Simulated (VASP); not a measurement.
# B15As16 (a cell with a defect) in VASP: a series of runs

Runs on B15As16 (a cell with a defect). Level: LDA. Tasks: single point.

Program: VASP 6.6.1. These are calculated values, not measurements. Logs are shortened: lines on timing, memory, paths and dates and some standing lists are left out, and cuts for length are marked.

## 1. The cell of the first run

The cell holds a defect, 31 atoms: a = 8.330 Å, b = 8.330 Å, c = 8.330 Å, α = 109.47°, β = 109.47°, γ = 109.47°.

## 2. Single point, LDA

Contents of INCAR:

```
SYSTEM = B15As16
  ALGO = Normal
  EDIFF = 1E-6
  ENCUT = 420
  GGA = CA
  GGA_COMPAT = .False.
  ISIF = 2
  ISMEAR = -1
  LASPH = .True.
  LCHARG = .False.
  LREAL = Auto
  LWAVE = .False.
  NBANDS = 84
  NELECT = 128.0
  NELM = 120
  PREC = Accurate
  SIGMA = 0.01
```

Contents of KPOINTS:

```
Automatic mesh
0
Gamma
  1 1 1
  0.25 0.25 0.25
```

Contents of POSCAR:

```
B15As16
1.0
   -4.8093417967      4.8093417967     -4.8093417967
    4.8093417967      4.8093417967      4.8093417967
    4.8093417967     -4.8093417967     -4.8093417967
B As
15 16
Direct
   -0.0011267136      0.0008352282      0.7501266281
   -0.0017384331      0.2469379435      0.4961891811
   -0.0010729666      0.5009322720      0.2501347910
   -0.0003445641      0.7476775585     -0.0030577047
    0.2449790239      0.0002107634      0.4962292843
    0.2449566759      0.2469556210      0.2493299770
    0.2521928576      0.5009408938      0.0041029494
    0.2522252322      0.7548368790      0.7501472802
    0.4989566243      0.0009512749      0.2501661809
    0.4989204576      0.2540703673      0.0040906366
    0.4989131823      0.7548804987      0.5032981341
    0.7457552942      0.0016815704     -0.0030293729
    0.7529134744      0.2541418864      0.7501493665
    0.7529294911      0.5009000684      0.5033692149
    0.7457342937      0.7477100370      0.2508830321
   -0.0021547197     -0.0002002174     -0.0012324545
    0.0000650077      0.2506106291      0.7501423217
    0.0000736989      0.5008983015      0.4998679982
   -0.0021374471      0.7495509951      0.2490674450
    0.2486174564      0.0019767296      0.7501423485
    0.2567394736      0.2587007393      0.5079070003
    0.2486263633      0.5009161922      0.2512344275
    0.2503366491      0.7512286639      0.0004447726
    0.4989339593      0.0020512565      0.4998656658
    0.4989509113      0.2506452023      0.2512758227
    0.4989621901      0.5008938365     -0.0075908715
    0.4989686111      0.7431493223      0.7501713672
    0.7475461744     -0.0001944816      0.2490353210
    0.7492403255      0.2523068562      0.0004233414
    0.7410821071      0.5009469122      0.7501540018
    0.7492044710      0.7511484167      0.5015021263
```

Potentials or basis: VASP PAW LDA potentials, release 64 (B, As).

The run is started by

```
> cat potpaw_LDA.64/B/POTCAR potpaw_LDA.64/As/POTCAR > POTCAR
> mpirun -np 1 vasp_std > vasp.out
```

OUTCAR:

```text
SYSTEM = B15As16
   EDIFF = 1E-6
   ENCUT = 420
   GGA = CA
   ISIF = 2
   ISMEAR = -1
   LASPH = .True.
   LREAL = Auto
   NELECT = 128.0
   NELM = 120
   PREC = Accurate

 ion  position               nearest neighbor table
   1  0.999  0.001  0.750-  31 2.08  16 2.08  20 2.08  17 2.08
   2  0.998  0.247  0.496-  28 2.07  21 2.09  17 2.10  18 2.10
   3  0.999  0.501  0.250-  19 2.08  22 2.08  29 2.08  18 2.08
   4  1.000  0.748  0.997-  23 2.07  30 2.09  19 2.10  16 2.10
   5  0.245  0.000  0.496-  19 2.07  21 2.09  20 2.10  24 2.10
   6  0.245  0.247  0.249-  16 2.07  21 2.09  22 2.10  25 2.10
[... 12 lines left out ...]
  19  0.998  0.750  0.249-   5 2.07   3 2.08   4 2.10  15 2.10
  20  0.249  0.002  0.750-   8 2.07   1 2.08   5 2.10  10 2.10
  21  0.257  0.259  0.508-   2 2.09   5 2.09   6 2.09
  22  0.249  0.501  0.251-   7 2.07   3 2.08   6 2.10  11 2.10
  23  0.250  0.751  0.000-   4 2.07   9 2.08   7 2.10   8 2.10
  24  0.499  0.002  0.500-  11 2.07   9 2.08  13 2.10   5 2.10
  25  0.499  0.251  0.251-  10 2.07   9 2.08  14 2.10   6 2.10
  26  0.499  0.501  0.992-   7 2.09  15 2.09  10 2.09
  27  0.499  0.743  0.750-   8 2.09  12 2.09  11 2.09
  28  0.748  1.000  0.249-   2 2.07   9 2.08  12 2.10  15 2.10
  29  0.749  0.252  0.000-  12 2.07   3 2.08  13 2.10  10 2.10
  30  0.741  0.501  0.750-   4 2.09  14 2.09  13 2.09
  31  0.749  0.751  0.502-  15 2.07   1 2.08  14 2.10  11 2.10

  LATTYP: Found a body centered cubic cell.
 ALAT       =     9.6186835934

  Lattice vectors:

 A1 = (  -4.8093417967,   4.8093417967,  -4.8093417967)
 A2 = (   4.8093417967,   4.8093417967,   4.8093417967)
 A3 = (   4.8093417967,  -4.8093417967,  -4.8093417967)

Analysis of symmetry for initial positions (statically):
=====================================================================
 Subroutine PRICEL returns:
 Original cell was already a primitive cell.

 Routine SETGRP: Setting up the symmetry group for a
 body centered cubic supercell.

 Subroutine GETGRP returns: Found  1 space group operations
 (whereof  1 operations were pure point group operations)
 out of a pool of 48 trial point group operations.

The static configuration has the point symmetry C_1 .

Analysis of symmetry for dynamics (positions and initial velocities):
=====================================================================
 Subroutine PRICEL returns:
 Original cell was already a primitive cell.

 Routine SETGRP: Setting up the symmetry group for a
 body centered cubic supercell.

 Subroutine GETGRP returns: Found  1 space group operations
 (whereof  1 operations were pure point group operations)
[... 143 lines left out ...]
   ISYM   =      2    0-nonsym 1-usesym 2-fastsym
   POTIM  = 0.5000    time-step for ionic-motion
   TEBEG  =    0.0;   TEEND  =   0.0 temperature during run
   PSTRESS=    0.0 pullay stress
   NELECT =     128.0000    total number of electrons
   NUPDOWN=      -1.0000    fix difference up-down
   EMIN   =  10.00;   EMAX   =-10.00  energy-range for DOS
   EFERMI =   0.00;   METHOD = LEGACY
   ISMEAR =    -1;   SIGMA  =   0.01  broadening in eV -4-tet -1-fermi 0-gaus
   EFERMI_NEDOS =   21; number of points for ismear=-14 and -15
   IALGO  =     38    algorithm
   IMIX   =      4    mixing-type and parameters
     AMIX     =   0.40;   BMIX     =  1.00
     AMIX_MAG =   1.60;   BMIX_MAG =  1.00
  volume/ion in A,a.u.               =      14.35        96.86
  Fermi-wavevector in a.u.,A,eV,Ry     =   1.080702  2.042230 15.890465  1.167916
  Thomas-Fermi vector in A             =   2.216699
   LORBIT       =      0    0 simple, 1 ext, 2 COOP (PROOUT), +10 PAW based schemes
   GGA     = CA    functional components
   LHFCALC =     F    Hartree Fock is set to
   AEXX    =    0.0000 exact exchange contribution
   IVDW    =     0    specifies the selected vdW correction
   LEPSILON=     F    determine dielectric tensor
   LRPA    =     F    only Hartree local field effects (RPA)
 non-spin polarized calculation
  energy-cutoff  :      420.00
  volume of cell :      444.96
 maximum number of plane-waves:      8676
 NGX is ok and might be reduce to    56
   NGX = 27   NGY = 27   NGZ = 27

 number of electron     127.9999998 magnetization

 Free energy of the ion-electron system (eV)
  ---------------------------------------------------
  ext. energy  EPLUGINS =         0.00000000
  ---------------------------------------------------
  free energy    TOTEN  =      -176.05946994 eV

  energy without entropy =     -176.05946994  energy(sigma->0) =     -176.05946994

 E-fermi :   6.3208     XC(G=0): -10.6970

 val. band max:        6.0559654101   @ k =   0.2500   0.2500   0.2500
 cond. band min:       7.8626197069   @ k =   0.2500   0.2500   0.2500
 fundamental gap:      1.8066542968
 Fermi energy:         6.3207847915

 k-point     1 :       0.2500    0.2500    0.2500
  band No.  band energies     occupation
      1      -8.5776      2.00000
      2      -8.5774      2.00000
      3      -8.5770      2.00000
      4      -8.0532      2.00000
      5      -6.4495      2.00000
      6      -6.4492      2.00000
[... 68 lines left out ...]
     75       8.2259      0.00000
     76       8.4495      0.00000
 [bands above 76 left out]

------------------------ aborting loop because EDIFF is reached ----------------------------------------

  FORCE on cell =-STRESS in cart. coord.  units (eV):
  Direction    XX          YY          ZZ          XY          YZ          ZX
  --------------------------------------------------------------------------------------
  -------------------------------------------------------------------------------------
  Total       16.9422938     16.9380489     16.9342450      0.0102661      0.0148727      0.0092934
  in kB       61.0050615     60.9897769     60.9760798      0.0369656      0.0535531      0.0334632
  external PRESSURE =      60.9903061 kB  Pullay stress =       0.0000000 kB

 VOLUME and BASIS-vectors are now :
 -----------------------------------------------------------------------------
  energy-cutoff  :      420.00
  volume of cell :      444.96
      direct lattice vectors                 reciprocal lattice vectors
    -4.809341797  4.809341797 -4.809341797     0.000000000  0.103964330 -0.103964330
     4.809341797  4.809341797  4.809341797     0.103964330  0.103964330  0.000000000
     4.809341797 -4.809341797 -4.809341797     0.103964330  0.000000000 -0.103964330

 POSITION                                       TOTAL-FORCE (eV/Angst)
 -----------------------------------------------------------------------------------
     -1.19229      1.20032     -8.40752        -0.001149      0.003872     -0.002153
     -1.22703      3.60225     -5.99972         0.007623     -0.004870      0.003845
     -1.19204      6.01035     -3.59801        -0.002023     -0.001931     -0.003839
      3.58279      3.60889     -6.00648         0.005499      0.003974     -0.002520
      1.20936     -1.20733     -3.56371        -0.006325     -0.001412     -0.008590
      1.20873      1.16666     -1.18950         0.000484      0.004554     -0.005805
[... 23 lines left out ...]
      2.45285      2.36560     -4.76264        -0.070144      0.052526     -0.067205
      2.42124      4.80381     -2.40255         0.013699      0.017262     -0.005564
 -----------------------------------------------------------------------------------
    total drift:                                0.047895      0.022354      0.039485

  FREE ENERGIE OF THE ION-ELECTRON SYSTEM (eV)
  ---------------------------------------------------
  free  energy   TOTEN  =      -176.0594699381 eV

  energy  without entropy=     -176.0594699381  energy(sigma->0) =     -176.05946994
```

stdout:

```text
POSCAR found type information on POSCAR B As
 POSCAR found :  2 types and      31 ions
 scaLAPACK will be used
 LDA part: xc-table for (Slater(with rela. corr.)+CA(PZ))
 , standard interpolation
 POSCAR, INCAR and KPOINTS ok, starting setup
 FFT: planning ... GRIDC
 FFT: planning ... GRID_SOFT
 FFT: planning ... GRID
 WAVECAR not read
 entering main loop
 the old and the new charge density differ
 old charge density:   125.00000 new  128.00000
    0.200E+01
```

It took 33 s on 1 thread of Intel Xeon 6975P-C (Granite Rapids), shared host; peak memory 0.31 GiB.

Results:

| Quantity | Value |
| --- | --- |
| Free energy | -176.0595 eV |
| Largest force | 0.110 eV/Å |

Forces on the atoms (eV/Å):
```
B   -0.001  0.004 -0.002
B    0.008 -0.005  0.004
B   -0.002 -0.002 -0.004
B    0.005  0.004 -0.003
B   -0.006 -0.001 -0.009
B    0.000  0.005 -0.006
B    0.001 -0.006  0.005
B    0.006 -0.009  0.006
B   -0.002 -0.003 -0.001
B   -0.006  0.000 -0.003
B   -0.006 -0.003 -0.006
B   -0.002  0.001 -0.006
B   -0.002 -0.006 -0.001
B    0.000 -0.001  0.007
B   -0.001  0.005 -0.004
As  -0.008  0.012  0.015
As   0.007 -0.005  0.000
As  -0.003  0.018  0.022
As  -0.006 -0.012 -0.008
As   0.002 -0.013  0.001
As  -0.060 -0.061  0.066
As   0.006 -0.004  0.016
As   0.021  0.013 -0.006
As  -0.020  0.008  0.001
As  -0.015 -0.008 -0.005
As   0.063 -0.061 -0.058
As   0.057  0.062  0.061
As   0.015 -0.007  0.008
As   0.005  0.007 -0.019
As  -0.070  0.053 -0.067
As   0.014  0.017 -0.006
```

Levels at points of the mesh, in eV from the Fermi level:
| k point | band 61 | band 62 | band 63 | band 64 | band 65 | band 66 | band 67 | band 68 |
| --- | --- | --- | --- | --- | --- | --- | --- | --- |
| (0.25, 0.25, 0.25) | -1.71 | -0.27 | -0.27 | -0.26 | 1.54 | 1.54 | 1.54 | 1.72 |

Caveat: the k points lie up to 0.92 Å⁻¹ apart; the cell carries a net charge on a neutralising background, which shifts energy and pressure; the cell is charged against a uniform background, so pressure and absolute levels hang on convention.

## 3. Single point, LDA

Contents of INCAR:

```
SYSTEM = B15As16
PREC = Accurate
ENCUT = 420
EDIFF = 1E-6
ISMEAR = -1
SIGMA = 0.01
LREAL = Auto
LASPH = .TRUE.
NELM = 120
ALGO = Normal
ISIF = 2
LWAVE = .FALSE.
LCHARG = .TRUE.
LELF = .TRUE.
LVHAR = .TRUE.
NELECT = 126.0
NBANDS = 84
GGA_COMPAT = .FALSE.
```

KPOINTS is that of step 2.

Contents of POSCAR:

```
B15As16
1.0
   -4.8093417967      4.8093417967     -4.8093417967
    4.8093417967      4.8093417967      4.8093417967
    4.8093417967     -4.8093417967     -4.8093417967
B As
15 16
Direct
    0.0009534764      0.0005988082      0.7494004840
    0.0049963323      0.2521898870      0.4998053378
    0.0009529542      0.5005782348      0.2493086635
   -0.0032059602      0.7470706950     -0.0030248159
    0.2526293864      0.0047597685      0.4999015860
    0.2453423903      0.2449299675      0.2416602126
    0.2544080845      0.5017073162     -0.0015246960
    0.2488987536      0.7563252166      0.7492771268
    0.5008923924      0.0005178862      0.2493763685
    0.5021786921      0.2540446993     -0.0012963028
    0.4996974229      0.7488375450      0.5016981768
    0.7473467017     -0.0036765313     -0.0030831663
    0.7565844281      0.2485246151      0.7492958645
    0.7491038679      0.4994154481      0.5017207152
    0.7528127465      0.7524599181      0.2570356410
   -0.0031262631     -0.0034723124     -0.0053124889
    0.0050227943      0.2499002733      0.7492722214
    0.0004633519      0.5010888980      0.5002473638
    0.0013458881      0.7519151297      0.2503000258
    0.2503123793      0.0047225342      0.7493425542
    0.2574408238      0.2570886677      0.4962857646
    0.2512566530      0.4999450621      0.2482324340
    0.2495373716      0.7502216530     -0.0016610094
    0.5014512630      0.0000682187      0.5002728405
    0.5003717531      0.2508685527      0.2482462368
    0.5106096957      0.5100702799      0.0026347037
    0.4912474124      0.7440681885      0.7492680741
    0.7522673629      0.0009779533      0.2503236326
    0.7506240621      0.2490955328     -0.0016097152
    0.7445476228      0.4909753181      0.7493761831
    0.7515245460      0.7512593388      0.5041260428
```

Potentials or basis: VASP PAW LDA potentials, release 64 (B, As).

The run is started by

```
> cat potpaw_LDA.64/B/POTCAR potpaw_LDA.64/As/POTCAR > POTCAR
> mpirun -np 1 vasp_std > vasp.out
```

Wall time 36 s (1 thread of Intel Xeon 6975P-C (Granite Rapids), shared host); peak memory 0.31 GiB.

Results (log left out):

* Free energy: -188.1763 eV
* Largest force: 0.136 eV/Å

Forces on the atoms (eV/Å):
```
B    0.000 -0.001  0.002
B    0.015  0.002  0.001
B   -0.001 -0.007  0.000
B    0.005 -0.002 -0.002
B   -0.007 -0.004 -0.012
B    0.009 -0.012 -0.006
B    0.009 -0.009 -0.008
B   -0.008  0.001 -0.010
B   -0.003  0.004  0.003
B   -0.005 -0.005 -0.002
B   -0.012 -0.003  0.001
B    0.005  0.001 -0.007
B    0.006  0.004  0.002
B   -0.006  0.001  0.006
B   -0.005  0.006  0.003
As  -0.003  0.011 -0.003
As   0.005 -0.024  0.007
As   0.006  0.018  0.010
As   0.004  0.001 -0.002
As  -0.004 -0.024  0.003
As  -0.085 -0.062  0.086
As   0.005  0.004  0.002
As  -0.002  0.007  0.002
As  -0.005  0.014  0.001
As   0.005 -0.006 -0.006
As   0.082 -0.064 -0.067
As   0.078  0.072  0.074
As  -0.006 -0.006  0.003
As   0.000  0.002  0.003
As  -0.078  0.070 -0.078
As  -0.006  0.010 -0.003
```

Levels at points of the mesh, in eV from the Fermi level:
```csv
k point,band 61,band 62,band 63,band 64,band 65,band 66
"(0.25, 0.25, 0.25)",-1.29,-0.09,-0.09,0.08,2.03,2.05
```

Caveat: the k points lie up to 0.92 Å⁻¹ apart; the cell carries a net charge on a neutralising background, which shifts energy and pressure; the cell is charged against a uniform background, so pressure and absolute levels hang on convention.
